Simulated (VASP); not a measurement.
# La8In8O24F (a cell with a defect) in VASP: a series of runs

La8In8O24F (a cell with a defect) is run at these levels: LDA; tasks: single point.

All numbers are computed with VASP 6.6.1; they aren't measurements. Logs are shortened: lines on timing, memory, paths and dates and some standing lists are left out, and cuts for length are marked.

## Step 1: The cell of the first run

The cell holds a defect, 41 atoms: a = 9.898 Å, b = 8.166 Å, c = 10.039 Å, α = 64.92°, β = 48.36°, γ = 66.72°.

## Step 2: Single point, LDA

The input, INCAR:

```
  PREC = Accurate
  ENCUT = 520
  EDIFF = 1E-6
  ISMEAR = 0
  SIGMA = 0.01
  LREAL = Auto
  LASPH = T
  NELM = 100
  ALGO = Normal
  ISIF = 2
  LWAVE = F
  LCHARG = T
  GGA = CA
  LELF = T
  LVHAR = T
  NELECT = 344.0
  NBANDS = 198
```

The input, KPOINTS:

```
Automatic mesh
0
Gamma
  1 1 1
  0.25 0.25 0.25
```

The input, POSCAR:

```
La8In8O24F
1.0
    0.0000000000      8.1255218500      5.6516187200
    5.8948238100      0.0000000000      5.6516187200
    5.8948238100      8.1255218500      0.0000000000
La In O F
8 8 24 1
Direct
    0.1624198622      0.8528563544      0.0857758766
    0.6662566403      0.3480869318      0.5901700661
    0.3516573716      0.1710591622      0.4015927642
    0.8694708688      0.6378510488      0.8813042219
    0.1513908243      0.3338608960      0.1063758846
    0.6451279318      0.8403810350      0.6014001620
    0.3467355086      0.6303534226      0.4093186815
    0.8610287443      0.1299206037      0.8915693017
    0.2572014883      0.2498849995      0.7506929624
    0.7441303304      0.7458265899      0.2517286513
    0.2483523807      0.7555467818      0.7501409700
    0.7578229201      0.2424686487      0.2463628121
    0.0055910897      0.0018875380      0.5020998185
    0.5068110700      0.4949184561     -0.0051783342
    0.0035347645      0.5058748956      0.4940926257
    0.4995647686     -0.0110450445      0.0118748166
    0.4111478852      0.2074526964      0.8416983927
    0.9097069747      0.7085789100      0.3424995251
    0.1136208225      0.9664399277      0.6400720747
    0.7136441044      0.3929292233      0.0393160872
    0.2989480100      0.5889366539      0.9522069952
    0.7996940388      0.0870248327      0.4555267497
    0.0898930915      0.3203113497      0.6627103693
    0.6257165663      0.7504829839      0.1287218597
    0.0349856322      0.1698745209      0.0280357606
    0.5272924033      0.6635316232      0.5347853932
    0.1793251976      0.5351787451      0.7580822288
    0.6638489445      0.0211993688      0.2845852589
    0.0264641597      0.2852213819      0.4160380550
    0.5187326101      0.7813140103      0.9151244308
    0.2885604132      0.5200046057      0.2744886052
    0.7629641108      0.0404653584      0.7758567534
    0.4802258419      0.3281936937      0.4667603342
    0.9783930807      0.8287471764      0.9905304538
    0.3368573371      0.9744411313      0.7264083570
    0.8381276889      0.4608819786      0.2351952076
    0.4732424596      0.2189976692      0.0846039632
    1.0013539042      0.7207711414      0.5685574609
    0.2121408171      0.9851504212      0.2174628783
    0.7240808337      0.4861925213      0.7143307929
    0.3880072718      0.9153976444      0.3478955699
```

Potentials or basis: VASP PAW LDA potentials, release 64 (La, In_d, O, F).

The run is started by

```
cat potpaw_LDA.64/La/POTCAR potpaw_LDA.64/In_d/POTCAR potpaw_LDA.64/O/POTCAR potpaw_LDA.64/F/POTCAR > POTCAR
mpirun -np 1 vasp_std > vasp.out
```

OUTCAR:

```text
PREC = Accurate
   ENCUT = 520
   EDIFF = 1E-6
   ISMEAR = 0
   LREAL = Auto
   LASPH = T
   NELM = 100
   ISIF = 2
   GGA = CA
   NELECT = 344.0

 ion  position               nearest neighbor table
   1  0.162  0.853  0.086-  18 2.34  39 2.38  25 2.40  21 2.45  30 2.63  35 2.65  34 2.65  11 3.26
                            14 3.35   9 3.42  16 3.44  15 3.52  10 3.62  12 3.80
   2  0.666  0.348  0.590-  17 2.33  40 2.41  26 2.42  22 2.44  36 2.62  29 2.66  32 2.68  13 3.27
                            12 3.35  15 3.44  10 3.44   9 3.53  16 3.64  14 3.81
   3  0.352  0.171  0.402-  41 2.21  28 2.41  37 2.44  23 2.50  19 2.51  31 2.59  33 2.61   9 3.26
                            15 3.27  12 3.42  14 3.43  13 3.55  11 3.57
   4  0.869  0.638  0.881-  24 2.25  20 2.32  27 2.33  38 2.34  16 3.44  13 3.45  10 3.45  11 3.45
                            14 3.51  12 3.53  15 3.69   9 3.70
   5  0.151  0.334  0.106-  21 2.35  29 2.36  36 2.37  17 2.43  39 2.56  25 2.66  37 2.82   9 3.29
                            16 3.31  13 3.40  12 3.44  14 3.54  11 3.63  15 3.83
   6  0.645  0.840  0.601-  22 2.35  35 2.35  30 2.38  18 2.42  40 2.62  26 2.66  28 2.79  15 3.31
                            10 3.32  11 3.41  14 3.44  12 3.52  13 3.65   9 3.82
   7  0.347  0.630  0.409-  41 2.27  33 2.32  31 2.34  24 2.45  38 2.56  27 2.57   9 3.36  11 3.38
                            15 3.38  13 3.40  10 3.50  16 3.52  12 3.82  14 3.85
   8  0.861  0.130  0.892-  34 2.36  32 2.37  23 2.38  19 2.50  20 2.51  12 3.43  14 3.43  16 3.45
                            10 3.46   9 3.58  15 3.59  11 3.64  13 3.64
   9  0.257  0.250  0.751-  17 2.11  25 2.11  35 2.13  23 2.15  33 2.15  27 2.16   3 3.26   5 3.29
                             7 3.36   1 3.42   2 3.53   8 3.58   4 3.70   6 3.82
  10  0.744  0.746  0.252-  34 2.09  26 2.13  28 2.16  36 2.17  24 2.18  18 2.23  41 2.83   6 3.32
                             2 3.44   4 3.45   8 3.46   7 3.50   1 3.62  16 3.94
  11  0.248  0.756  0.750-  27 2.12  19 2.12  35 2.15  26 2.16  21 2.17  34 2.17   1 3.26   7 3.38
                             6 3.41   4 3.45   3 3.57   5 3.63   8 3.64  13 3.99
  12  0.758  0.242  0.246-  25 2.12  28 2.13  20 2.15  33 2.16  36 2.16  22 2.16   2 3.35   3 3.42
                             8 3.43   5 3.44   6 3.52   4 3.53   1 3.80   7 3.82
  13  0.006  0.002  0.502-  38 2.11  19 2.13  29 2.14  39 2.17  22 2.17  32 2.19  41 2.87   2 3.27
                             5 3.40   7 3.40   4 3.45   3 3.55   8 3.64   6 3.65  11 3.99  16 4.02
  14  0.507  0.495  0.995-  37 2.11  40 2.14  30 2.15  20 2.15  21 2.16  31 2.16   1 3.35   3 3.43
                             8 3.43   6 3.44   4 3.51   5 3.54   2 3.81   7 3.85
  15  0.004  0.506  0.494-  18 2.11  40 2.12  29 2.13  31 2.15  23 2.15  38 2.17   3 3.27   6 3.31
                             7 3.38   2 3.44   1 3.52   8 3.59   4 3.69   5 3.83
  16  0.500  0.989  0.012-  32 2.10  39 2.14  37 2.16  30 2.18  24 2.19  17 2.24  41 2.61   5 3.31
                             4 3.44   1 3.44   8 3.45   7 3.52   2 3.64  10 3.94  13 4.02
  17  0.411  0.207  0.842-   9 2.11  16 2.24   2 2.33   5 2.43
  18  0.910  0.709  0.342-  15 2.11  10 2.23   1 2.34   6 2.42
  19  0.114  0.966  0.640-  11 2.12  13 2.13   8 2.50   3 2.51
  20  0.714  0.393  0.039-  14 2.15  12 2.15   4 2.32   8 2.51
  21  0.299  0.589  0.952-  14 2.16  11 2.17   5 2.35   1 2.45
  22  0.800  0.087  0.456-  12 2.16  13 2.17   6 2.35   2 2.44
[... 16 lines left out ...]
  39  0.212  0.985  0.217-  16 2.14  13 2.17   1 2.38   5 2.56
  40  0.724  0.486  0.714-  15 2.12  14 2.14   2 2.41   6 2.62
  41  0.388  0.915  0.348-   3 2.21   7 2.27  16 2.61  10 2.83  13 2.87

  LATTYP: Found a face centered orthorhombic cell.
 ALAT       =    11.3032374400
 B/A-ratio  =     1.0430328198
 C/A-ratio  =     1.4377335508

  Lattice vectors:

 A1 = (   5.8948238100,   8.1255218500,   0.0000000000)
 A2 = (   0.0000000000,   8.1255218500,   5.6516187200)
 A3 = (   5.8948238100,   0.0000000000,   5.6516187200)

Analysis of symmetry for initial positions (statically):
=====================================================================
 Subroutine PRICEL returns:
 Original cell was already a primitive cell.

 Routine SETGRP: Setting up the symmetry group for a
 face centered orthorhombic supercell.

 Subroutine GETGRP returns: Found  1 space group operations
 (whereof  1 operations were pure point group operations)
 out of a pool of  8 trial point group operations.

The static configuration has the point symmetry C_1 .

Analysis of symmetry for dynamics (positions and initial velocities):
=====================================================================
 Subroutine PRICEL returns:
 Original cell was already a primitive cell.

 Routine SETGRP: Setting up the symmetry group for a
 face centered orthorhombic supercell.

 Subroutine GETGRP returns: Found  1 space group operations
[... 46 lines left out ...]
 SYSTEM =  unknown system
   PREC   = accura    normal or accurate (medium, high low for compatibility)
   ISTART =      0    job   : 0-new  1-cont  2-samecut
   ICHARG =      2    charge: 1-file 2-atom 10-const
   ISPIN  =      1    spin polarized calculation?
   LNONCOLLINEAR =      F non collinear calculations
   LSORBIT =      F    spin-orbit coupling
   LASPH  =      T    aspherical Exc in radial PAW
   ENCUT  =  520.0 eV  38.22 Ry    6.18 a.u.  18.40 15.18 18.67*2*pi/ulx,y,z
   NELM   =    100;   NELMIN=  2; NELMDL= -5     # of ELM steps
   EDIFF  = 0.1E-05   stopping-criterion for ELM
   LREAL  =      T    real-space projection
   EDIFFG = 0.1E-04   stopping-criterion for IOM
   NSW    =      0    number of steps for IOM
   IBRION =     -1    ionic relax: 0-MD 1-quasi-New 2-CG
   NFREE  =      0    steps in history (QN), initial steepest desc. (CG)
   ISIF   =      2    stress and relaxation
   ISYM   =      2    0-nonsym 1-usesym 2-fastsym
   POTIM  = 0.5000    time-step for ionic-motion
   TEBEG  =    0.0;   TEEND  =   0.0 temperature during run
   PSTRESS=    0.0 pullay stress
   NELECT =     344.0000    total number of electrons
   NUPDOWN=      -1.0000    fix difference up-down
   EMIN   =  10.00;   EMAX   =-10.00  energy-range for DOS
   EFERMI =   0.00;   METHOD = LEGACY
   ISMEAR =     0;   SIGMA  =   0.01  broadening in eV -4-tet -1-fermi 0-gaus
   EFERMI_NEDOS =   21; number of points for ismear=-14 and -15
   IALGO  =     38    algorithm
   IMIX   =      4    mixing-type and parameters
     AMIX     =   0.40;   BMIX     =  1.00
     AMIX_MAG =   1.60;   BMIX_MAG =  1.00
  volume/ion in A,a.u.               =      13.21        89.11
  Fermi-wavevector in a.u.,A,eV,Ry     =   1.407406  2.659611 26.950298  1.980791
  Thomas-Fermi vector in A             =   2.529668
   LORBIT       =      0    0 simple, 1 ext, 2 COOP (PROOUT), +10 PAW based schemes
   GGA     = CA    functional components
   LHFCALC =     F    Hartree Fock is set to
   AEXX    =    0.0000 exact exchange contribution
   IVDW    =     0    specifies the selected vdW correction
   LEPSILON=     F    determine dielectric tensor
   LRPA    =     F    only Hartree local field effects (RPA)
 non-spin polarized calculation
 Gauss-broadening in eV      SIGMA  =   0.01
  energy-cutoff  :      520.00
  volume of cell :      541.41
 maximum number of plane-waves:     14576
 NGX is ok and might be reduce to    80
   NGX = 37   NGY = 31   NGZ = 37

 number of electron     343.9999990 magnetization

 Free energy of the ion-electron system (eV)
  ---------------------------------------------------
  ext. energy  EPLUGINS =         0.00000000
  ---------------------------------------------------
  free energy    TOTEN  =      -307.73642432 eV

  energy without entropy =     -307.73642432  energy(sigma->0) =     -307.73642432

 E-fermi :   6.8339     XC(G=0): -11.8087

 val. band max:        6.7126315402   @ k =   0.2500   0.2500   0.2500
 cond. band min:       9.9004551688   @ k =   0.0000  -0.2500   0.0000
 fundamental gap:      3.1878236287
 Fermi energy:         6.8338889435

 k-point     1 :       0.2500    0.2500    0.2500
  band No.  band energies     occupation
      1     -23.2202      2.00000
      2     -23.0229      2.00000
      3     -23.0035      2.00000
      4     -22.9749      2.00000
      5     -22.9642      2.00000
      6     -22.9431      2.00000
[... 737 lines left out ...]
    183      11.5171      0.00000
    184      11.5272      0.00000
 [bands above 184 left out]

------------------------ aborting loop because EDIFF is reached ----------------------------------------

  FORCE on cell =-STRESS in cart. coord.  units (eV):
  Direction    XX          YY          ZZ          XY          YZ          ZX
  --------------------------------------------------------------------------------------
  -------------------------------------------------------------------------------------
  Total       21.2556958     18.6949483     19.3762265     -0.1135258     -0.3275967     -0.8853880
  in kB       62.9014947     55.3235332     57.3396242     -0.3359543     -0.9694494     -2.6201085
  external PRESSURE =      58.5215507 kB  Pullay stress =       0.0000000 kB

 VOLUME and BASIS-vectors are now :
 -----------------------------------------------------------------------------
  energy-cutoff  :      520.00
  volume of cell :      541.41
      direct lattice vectors                 reciprocal lattice vectors
     0.000000000  8.125521850  5.651618720    -0.084820177  0.061534509  0.088470229
     5.894823810  0.000000000  5.651618720     0.084820177 -0.061534509  0.088470229
     5.894823810  8.125521850  0.000000000     0.084820177  0.061534509 -0.088470229

 POSITION                                       TOTAL-FORCE (eV/Angst)
 -----------------------------------------------------------------------------------
      5.53307      2.01672      5.73795         0.017584     -0.006351      0.008434
      5.53086     10.20912      5.73268         0.023744      0.032418      0.008913
      3.37568      6.12055      2.95419        -0.010035     -0.015013     -0.020834
      8.95515     14.22596      8.51881        -0.029789     -0.003360     -0.045680
      2.59512      2.09449      2.74246        -0.014337     -0.012861      0.023797
      8.49905     10.12869      8.39553        -0.000872      0.010485      0.031005
[... 33 lines left out ...]
      7.07687     11.68785      6.84000        -0.006386     -0.050936     -0.040983
      7.44689      5.97959      7.36635         0.040490      0.023278     -0.015979
 -----------------------------------------------------------------------------------
    total drift:                                0.002050      0.000340     -0.015625

  FREE ENERGIE OF THE ION-ELECTRON SYSTEM (eV)
  ---------------------------------------------------
  free  energy   TOTEN  =      -307.7364243213 eV

  energy  without entropy=     -307.7364243213  energy(sigma->0) =     -307.73642432
```

It took 44 min on 1 thread of AMD EPYC 7R13 (Zen 3), shared host; peak memory 0.76 GiB.

What came out:

- Free energy: -307.7364 eV
- Largest force: 0.084 eV/Å

Forces on the atoms (eV/Å):
```
La   0.018 -0.006  0.008
La   0.024  0.032  0.009
La  -0.010 -0.015 -0.021
La  -0.030 -0.003 -0.046
La  -0.014 -0.013  0.024
La  -0.001  0.010  0.031
La  -0.013 -0.020 -0.002
La  -0.038  0.000 -0.008
In  -0.002 -0.002 -0.010
In   0.006  0.005 -0.001
In  -0.014  0.005  0.014
In   0.001  0.003  0.007
In  -0.014 -0.014 -0.003
In   0.009  0.002  0.004
In   0.010  0.007  0.003
In  -0.002 -0.006 -0.004
O    0.013  0.016 -0.008
O   -0.007 -0.019 -0.022
O   -0.017 -0.004  0.005
O    0.012  0.008  0.036
O    0.016 -0.006 -0.047
O    0.003 -0.015 -0.050
O    0.038 -0.007  0.042
O   -0.019  0.002  0.023
O   -0.016  0.061 -0.017
O   -0.023  0.049 -0.025
O    0.014  0.054  0.029
O    0.002  0.002  0.023
O    0.004  0.030  0.016
O    0.008  0.031  0.018
O    0.016  0.077  0.030
O    0.005  0.014  0.081
O    0.021 -0.080  0.012
O    0.024 -0.037  0.033
O   -0.014 -0.029 -0.014
O   -0.013 -0.023 -0.029
O   -0.018  0.000 -0.015
O   -0.004 -0.041 -0.019
O   -0.006 -0.040 -0.048
O   -0.006 -0.051 -0.041
F    0.040  0.023 -0.016
```

Levels at points of the mesh, in eV from the Fermi level:
| k point | band 169 | band 170 | band 171 | band 172 | band 173 | band 174 | band 175 | band 176 |
| --- | --- | --- | --- | --- | --- | --- | --- | --- |
| (0.25, 0.25, 0.25) | -0.49 | -0.36 | -0.27 | -0.12 | 3.07 | 4.43 | 4.49 | 4.55 |

Caveat: the cell carries a net charge on a neutralising background, which shifts energy and pressure; the cell is charged against a uniform background, so pressure and absolute levels hang on convention; spin-orbit coupling is left out, which moves the levels of the heavy elements.

## Step 3: Single point, LDA

The input, INCAR:

```
ALGO     = Normal         # electronic algorithm
EDIFF    = 1E-7           # SCF threshold, eV
ENCUT    = 520            # plane-wave cutoff, eV
GGA      = CA             # functional
ISIF     = 2              # what is computed and relaxed
ISMEAR   = 0              # smearing method
LASPH    = True           # aspherical terms in the spheres
LCHARG   = True           # write CHGCAR
LELF     = True           # ELF
LREAL    = Auto         
LVHAR    = True         
LWAVE    = False          # write WAVECAR
NBANDS   = 198            # bands
NELECT   = 344.0        
NELM     = 80             # most SCF steps
PREC     = Accurate       # precision mode
SIGMA    = 0.01           # smearing width, eV
```

KPOINTS is that of step 2.

The input, POSCAR:

```
La8In8O24F
1.0
    0.0000000000      8.1255218500      5.6516187200
    5.8948238100      0.0000000000      5.6516187200
    5.8948238100      8.1255218500      0.0000000000
La In O F
8 8 24 1
Direct
    0.1595258079      0.8576817911      0.0834913685
    0.6634784009      0.3528800396      0.5878322540
    0.3486546586      0.1760976630      0.3993110457
    0.8663905569      0.6444363226      0.8790593242
    0.1484253413      0.3390678517      0.1038412862
    0.6421484907      0.8456440927      0.5990042641
    0.3440292686      0.6347803744      0.4074327113
    0.8583082378      0.1352145321      0.8889932502
    0.2541101726      0.2547780350      0.7486394240
    0.7412545623      0.7507106445      0.2495799372
    0.2453465950      0.7603919255      0.7479774036
    0.7549451029      0.2475325464      0.2439213723
    0.0032785578      0.0069019954      0.4992781299
    0.5042096011      0.5001933305     -0.0075667480
    0.0006665444      0.5110809193      0.4917685167
    0.4964617552     -0.0056878976      0.0096022815
    0.4083288716      0.2128383734      0.8392346672
    0.9066950412      0.7135706208      0.3402017185
    0.1101563073      0.9714029144      0.6384653077
    0.7112343578      0.3986589372      0.0366518258
    0.2962304902      0.5939273282      0.9498732803
    0.7968732391      0.0920548270      0.4531247120
    0.0876057530      0.3252555521      0.6597470897
    0.6221571965      0.7558143487      0.1271793786
    0.0317453699      0.1743110075      0.0255712638
    0.5239936369      0.6685058420      0.5322251502
    0.1760874554      0.5399490770      0.7562936401
    0.6604676632      0.0260825593      0.2828876358
    0.0242889881      0.2901785849      0.4134029392
    0.5164428090      0.7865541734      0.9123984692
    0.2857896453      0.5253371786      0.2720421726
    0.7602375152      0.0451881133      0.7733737891
    0.4774109914      0.3327360665      0.4647343371
    0.9750033179      0.8333041082      0.9882234785
    0.3337745625      0.9792168056      0.7243875381
    0.8352239741      0.4657542159      0.2329469302
    0.4710823918      0.2242318206      0.0817800036
    0.9989983763      0.7257505185      0.5660331719
    0.2086371178      0.9913510738      0.2141611684
    0.7212789794      0.4910903218      0.7119036929
    0.3826980164      0.9216962848      0.3450782510
```

Potentials or basis: VASP PAW LDA potentials, release 64 (La, In_d, O, F).

The run is started by

```
cat potpaw_LDA.64/La/POTCAR potpaw_LDA.64/In_d/POTCAR potpaw_LDA.64/O/POTCAR potpaw_LDA.64/F/POTCAR > POTCAR
mpirun -np 1 vasp_std > vasp.out
```

Run time: 36 min. Hardware: 1 thread of AMD EPYC 7R13 (Zen 3), shared host; peak memory 0.75 GiB.

It converged, with:

| Item | Value |
| --- | --- |
| Free energy | -307.7343 eV |
| Largest force | 0.084 eV/Å |

Forces in eV/Å, atoms in the order of the input:
```
La   0.018 -0.012  0.011
La   0.024  0.036  0.016
La  -0.020 -0.019 -0.023
La  -0.035 -0.008 -0.055
La  -0.005 -0.010  0.024
La   0.001  0.013  0.032
La  -0.015 -0.026  0.005
La  -0.029 -0.001 -0.011
In  -0.006 -0.009 -0.011
In   0.010  0.016 -0.001
In  -0.006  0.015  0.016
In   0.002 -0.008  0.006
In   0.004 -0.024 -0.007
In  -0.004 -0.006  0.012
In   0.002  0.007  0.012
In   0.000  0.005 -0.001
O    0.011  0.009 -0.014
O   -0.003 -0.010 -0.022
O   -0.032  0.004  0.014
O    0.007  0.007  0.035
O    0.015 -0.007 -0.043
O    0.003 -0.005 -0.049
O    0.043 -0.002  0.034
O   -0.023  0.003  0.022
O   -0.019  0.063 -0.010
O   -0.014  0.041 -0.029
O    0.012  0.057  0.029
O   -0.004 -0.005  0.021
O    0.006  0.023  0.009
O    0.009  0.026  0.006
O    0.014  0.077  0.030
O    0.007  0.024  0.073
O    0.020 -0.080  0.013
O    0.017 -0.038  0.039
O   -0.010 -0.027 -0.009
O   -0.006 -0.026 -0.030
O   -0.019  0.004 -0.020
O   -0.001 -0.050 -0.014
O   -0.006 -0.029 -0.046
O   -0.009 -0.055 -0.037
F    0.045  0.028 -0.025
```

Levels at points of the mesh, in eV from the Fermi level:
```csv
k point,band 168,band 169,band 170,band 171,band 172,band 173,band 174,band 175,band 176,band 177
"(0.25, 0.25, 0.25)",-0.53,-0.49,-0.36,-0.27,-0.12,3.07,4.43,4.49,4.55,4.58
```

Caveat: the cell carries a net charge on a neutralising background, which shifts energy and pressure; the cell is charged against a uniform background, so pressure and absolute levels hang on convention; spin-orbit coupling is left out, which moves the levels of the heavy elements.
